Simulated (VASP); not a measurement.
# InAg (Pm-3m) in VASP: single point with PBEsol

Aim: the single point of InAg with PBEsol.

Everything below comes from runs of VASP 6.6.1. Logs are shortened: lines on timing, memory, paths and dates and some standing lists are left out, and cuts for length are marked.

**1. The cell of the first run**

Symmetry: Pm-3m, No. 221, cubic system. The conventional cell has a = 3.465 Å, b = 3.465 Å, c = 3.465 Å, α = 90.00°, β = 90.00°, γ = 90.00°. Within 4.0 Å of In (site symmetry m-3m) lie 8 Ag at 3.00 Å and 6 In at 3.46 Å. Ag (site symmetry m-3m) has 8 In at 3.00 Å and 6 Ag at 3.46 Å within 4.0 Å.

**2. Single point, PBEsol**

Contents of INCAR:

```
ALGO = Normal
EDIFF = 1E-6
ENCUT = 520
GGA = PS
ISIF = 2
ISMEAR = 0
LASPH = True
LCHARG = True
LELF = True
LREAL = False
LVHAR = True
LWAVE = False
NBANDS = 19
NELM = 80
PREC = Accurate
SIGMA = 0.02
```

Contents of KPOINTS:

```
Automatic mesh
0
Gamma
  4 4 4
  0.5 0.5 0.5
```

Contents of POSCAR:

```
InAg
1.0
    3.4647886600      0.0000000000      0.0000000000
    0.0000000000      3.4647886600      0.0000000000
    0.0000000000      0.0000000000      3.4647886600
In Ag
1 1
Direct
    0.5000000000      0.5000000000      0.5000000000
    0.0000000000      0.0000000000      0.0000000000
```

Potentials or basis: VASP PAW PBE potentials, release 64 (In_d, Ag).

Run with:

```
> cat potpaw_PBE.64/In_d/POTCAR potpaw_PBE.64/Ag/POTCAR > POTCAR
> mpirun -np 1 vasp_std > vasp.out
```

OUTCAR:

```text
EDIFF = 1E-6
   ENCUT = 520
   GGA = PS
   ISIF = 2
   ISMEAR = 0
   LASPH = True
   LREAL = False
   NELM = 80
   PREC = Accurate

 ion  position               nearest neighbor table
   1  0.500  0.500  0.500-   2 3.00   2 3.00   2 3.00   2 3.00   2 3.00   2 3.00   2 3.00   2 3.00

   2  0.000  0.000  0.000-   1 3.00   1 3.00   1 3.00   1 3.00   1 3.00   1 3.00   1 3.00   1 3.00

  LATTYP: Found a simple cubic cell.
 ALAT       =     3.4647886600

  Lattice vectors:

 A1 = (   3.4647886600,   0.0000000000,   0.0000000000)
 A2 = (   0.0000000000,   3.4647886600,   0.0000000000)
 A3 = (   0.0000000000,   0.0000000000,   3.4647886600)

Analysis of symmetry for initial positions (statically):
=====================================================================
 Subroutine PRICEL returns:
 Original cell was already a primitive cell.

 Routine SETGRP: Setting up the symmetry group for a
 simple cubic supercell.

 Subroutine GETGRP returns: Found 48 space group operations
 (whereof 48 operations were pure point group operations)
 out of a pool of 48 trial point group operations.

The static configuration has the point symmetry O_h .

Analysis of symmetry for dynamics (positions and initial velocities):
=====================================================================
 Subroutine PRICEL returns:
 Original cell was already a primitive cell.

 Routine SETGRP: Setting up the symmetry group for a
 simple cubic supercell.

 Subroutine GETGRP returns: Found 48 space group operations
 (whereof 48 operations were pure point group operations)
 out of a pool of 48 trial point group operations.

The dynamic configuration has the point symmetry O_h .

 Subroutine INISYM returns: Found 48 space group operations
 (whereof 48 operations are pure point group operations),
 and found     1 'primitive' translations

----------------------------------------------------------------------------------------

                                     Primitive cell

  volume of cell :      41.5940

  direct lattice vectors                    reciprocal lattice vectors
     3.464788660  0.000000000  0.000000000     0.288617892  0.000000000  0.000000000
     0.000000000  3.464788660  0.000000000     0.000000000  0.288617892  0.000000000
     0.000000000  0.000000000  3.464788660     0.000000000  0.000000000  0.288617892

  length of vectors
     3.464788660  3.464788660  3.464788660     0.288617892  0.288617892  0.288617892

  position of ions in fractional coordinates (direct lattice)
     0.500000000  0.500000000  0.500000000
     0.000000000  0.000000000  0.000000000

  ion indices of the primitive-cell ions
   primitive index   ion index
                 1           1
                 2           2

----------------------------------------------------------------------------------------

 KPOINTS: Automatic mesh

Automatic generation of k-mesh.
 Grid dimensions read from file:
 generate k-points for:    4    4    4

 Generating k-lattice:

  Cartesian coordinates                     Fractional coordinates (reciprocal lattice)
     0.072154473  0.000000000  0.000000000     0.250000000  0.000000000  0.000000000
     0.000000000  0.072154473  0.000000000     0.000000000  0.250000000  0.000000000
     0.000000000  0.000000000  0.072154473     0.000000000  0.000000000  0.250000000

  Length of vectors
     0.072154473  0.072154473  0.072154473

  Shift w.r.t. Gamma in fractional coordinates (k-lattice)
     0.500000000  0.500000000  0.500000000

 Subroutine IBZKPT returns following result:
 ===========================================

 Found      4 irreducible k-points:

 Following reciprocal coordinates:
            Coordinates               Weight
  0.125000  0.125000  0.125000      8.000000
  0.375000  0.125000  0.125000     24.000000
  0.375000  0.375000  0.125000     24.000000
  0.375000  0.375000  0.375000      8.000000
   k-points           NKPTS =      4   k-points in BZ     NKDIM =      4   number of bands    NBANDS=     19
   number of dos      NEDOS =    301   number of ions     NIONS =      2
   total plane-waves  NPLWV =  21952
   dimension x,y,z NGX =    28 NGY =   28 NGZ =   28
   dimension x,y,z NGXF=    56 NGYF=   56 NGZF=   56
   ions per type =               1   1
   NGX,Y,Z   is equivalent  to a cutoff of  13.43, 13.43, 13.43 a.u.
   NGXF,Y,Z  is equivalent  to a cutoff of  26.87, 26.87, 26.87 a.u.
 SYSTEM =  unknown system
   PREC   = accura    normal or accurate (medium, high low for compatibility)
   ISTART =      0    job   : 0-new  1-cont  2-samecut
   ICHARG =      2    charge: 1-file 2-atom 10-const
   ISPIN  =      1    spin polarized calculation?
   LNONCOLLINEAR =      F non collinear calculations
   LSORBIT =      F    spin-orbit coupling
   LASPH  =      T    aspherical Exc in radial PAW
   ENCUT  =  520.0 eV  38.22 Ry    6.18 a.u.   6.44  6.44  6.44*2*pi/ulx,y,z
   NELM   =     80;   NELMIN=  2; NELMDL= -5     # of ELM steps
   EDIFF  = 0.1E-05   stopping-criterion for ELM
   LREAL  =      F    real-space projection
   EDIFFG = 0.1E-04   stopping-criterion for IOM
   NSW    =      0    number of steps for IOM
   IBRION =     -1    ionic relax: 0-MD 1-quasi-New 2-CG
   NFREE  =      0    steps in history (QN), initial steepest desc. (CG)
   ISIF   =      2    stress and relaxation
   ISYM   =      2    0-nonsym 1-usesym 2-fastsym
   POTIM  = 0.5000    time-step for ionic-motion
   TEBEG  =    0.0;   TEEND  =   0.0 temperature during run
   PSTRESS=    0.0 pullay stress
   NELECT =      24.0000    total number of electrons
   NUPDOWN=      -1.0000    fix difference up-down
   EMIN   =  10.00;   EMAX   =-10.00  energy-range for DOS
   EFERMI =   0.00;   METHOD = LEGACY
   ISMEAR =     0;   SIGMA  =   0.02  broadening in eV -4-tet -1-fermi 0-gaus
   EFERMI_NEDOS =   21; number of points for ismear=-14 and -15
   IALGO  =     38    algorithm
   IMIX   =      4    mixing-type and parameters
     AMIX     =   0.40;   BMIX     =  1.00
     AMIX_MAG =   1.60;   BMIX_MAG =  1.00
  volume/ion in A,a.u.               =      20.80       140.34
  Fermi-wavevector in a.u.,A,eV,Ry     =   1.362914  2.575534 25.273297  1.857535
  Thomas-Fermi vector in A             =   2.489362
   LORBIT       =      0    0 simple, 1 ext, 2 COOP (PROOUT), +10 PAW based schemes
   GGA     = PS    functional components
   LHFCALC =     F    Hartree Fock is set to
   AEXX    =    0.0000 exact exchange contribution
   IVDW    =     0    specifies the selected vdW correction
   LEPSILON=     F    determine dielectric tensor
   LRPA    =     F    only Hartree local field effects (RPA)
 non-spin polarized calculation
 Gauss-broadening in eV      SIGMA  =   0.02
  energy-cutoff  :      520.00
  volume of cell :       41.59
 maximum number of plane-waves:      1136
 NGX is ok and might be reduce to    28
   NGX = 13   NGY = 13   NGZ = 13

 number of electron      24.0000007 magnetization

 Free energy of the ion-electron system (eV)
  ---------------------------------------------------
  ext. energy  EPLUGINS =         0.00000000
  ---------------------------------------------------
  free energy    TOTEN  =        -6.20016101 eV

  energy without entropy =       -6.19630445  energy(sigma->0) =       -6.19823273

 E-fermi :   8.0390     XC(G=0): -11.4352

 val. band max:        8.0329030160   @ k =   0.3750   0.3750   0.1250
 cond. band min:       8.4751982635   @ k =   0.3750   0.3750   0.3750
 fundamental gap:      0.4422952474
 Fermi energy:         8.0389944199

 k-point     1 :       0.1250    0.1250    0.1250
  band No.  band energies     occupation
      1      -6.3371      2.00000
      2      -6.3371      2.00000
      3      -6.1671      2.00000
      4      -6.1671      2.00000
      5      -6.1610      2.00000
      6      -0.4817      2.00000
[... 11 lines left out ...]
     18      20.6745      0.00000
     19      20.6771      0.00000

 k-point     2 :       0.3750    0.1250    0.1250
  band No.  band energies     occupation
      1      -6.3188      2.00000
      2      -6.2320      2.00000
      3      -6.2206      2.00000
      4      -6.1748      2.00000
      5      -6.1568      2.00000
      6       1.0522      2.00000
[... 11 lines left out ...]
     18      19.3801      0.00000
     19      20.9735      0.00000

 k-point     3 :       0.3750    0.3750    0.1250
  band No.  band energies     occupation
      1      -6.3216      2.00000
      2      -6.2457      2.00000
      3      -6.2295      2.00000
      4      -6.2246      2.00000
      5      -6.0678      2.00000
      6       1.7210      2.00000
[... 11 lines left out ...]
     18      19.3103      0.00000
     19      22.6219      0.00000

 k-point     4 :       0.3750    0.3750    0.3750
  band No.  band energies     occupation
      1      -6.3088      2.00000
      2      -6.2934      2.00000
      3      -6.2934      2.00000
      4      -6.0629      2.00000
      5      -6.0629      2.00000
      6       2.2222      2.00000
[... 11 lines left out ...]
     18      16.2475      0.00000
     19      26.9665      0.00000

------------------------ aborting loop because EDIFF is reached ----------------------------------------

  FORCE on cell =-STRESS in cart. coord.  units (eV):
  Direction    XX          YY          ZZ          XY          YZ          ZX
  --------------------------------------------------------------------------------------
  -------------------------------------------------------------------------------------
  Total       -0.7820496     -0.7820496     -0.7820496     -0.0000000      0.0000000      0.0000000
  in kB      -30.1241398    -30.1241398    -30.1241398     -0.0000000      0.0000000      0.0000000
  external PRESSURE =     -30.1241398 kB  Pullay stress =       0.0000000 kB

 VOLUME and BASIS-vectors are now :
 -----------------------------------------------------------------------------
  energy-cutoff  :      520.00
  volume of cell :       41.59
      direct lattice vectors                 reciprocal lattice vectors
     3.464788660  0.000000000  0.000000000     0.288617892  0.000000000  0.000000000
     0.000000000  3.464788660  0.000000000     0.000000000  0.288617892  0.000000000
     0.000000000  0.000000000  3.464788660     0.000000000  0.000000000  0.288617892

 POSITION                                       TOTAL-FORCE (eV/Angst)
 -----------------------------------------------------------------------------------
      1.73239      1.73239      1.73239         0.000000      0.000000      0.000000
      0.00000      0.00000      0.00000         0.000000      0.000000      0.000000
 -----------------------------------------------------------------------------------
    total drift:                                0.000000      0.000000      0.000000

  FREE ENERGIE OF THE ION-ELECTRON SYSTEM (eV)
  ---------------------------------------------------
  free  energy   TOTEN  =        -6.2001610114 eV

  energy  without entropy=       -6.1963044534  energy(sigma->0) =       -6.19823273
```

Run time: 11 s. Hardware: 1 thread of Intel Xeon 6975P-C, shared host; peak memory 0.15 GiB.

Results:

| Item | Value |
| --- | --- |
| Free energy | -6.2002 eV |
| Pressure | -3.0 GPa |
| Band gap on the k mesh | zero (band 12 reaches 10.17 eV, above the bottom of band 13 at 8.03 eV) |

Caveat: the k points lie up to 0.45 Å⁻¹ apart; the PAW data sets were made with another functional, which shifts forces and pressure a little; spin-orbit coupling is left out, which moves the levels of the heavy elements.
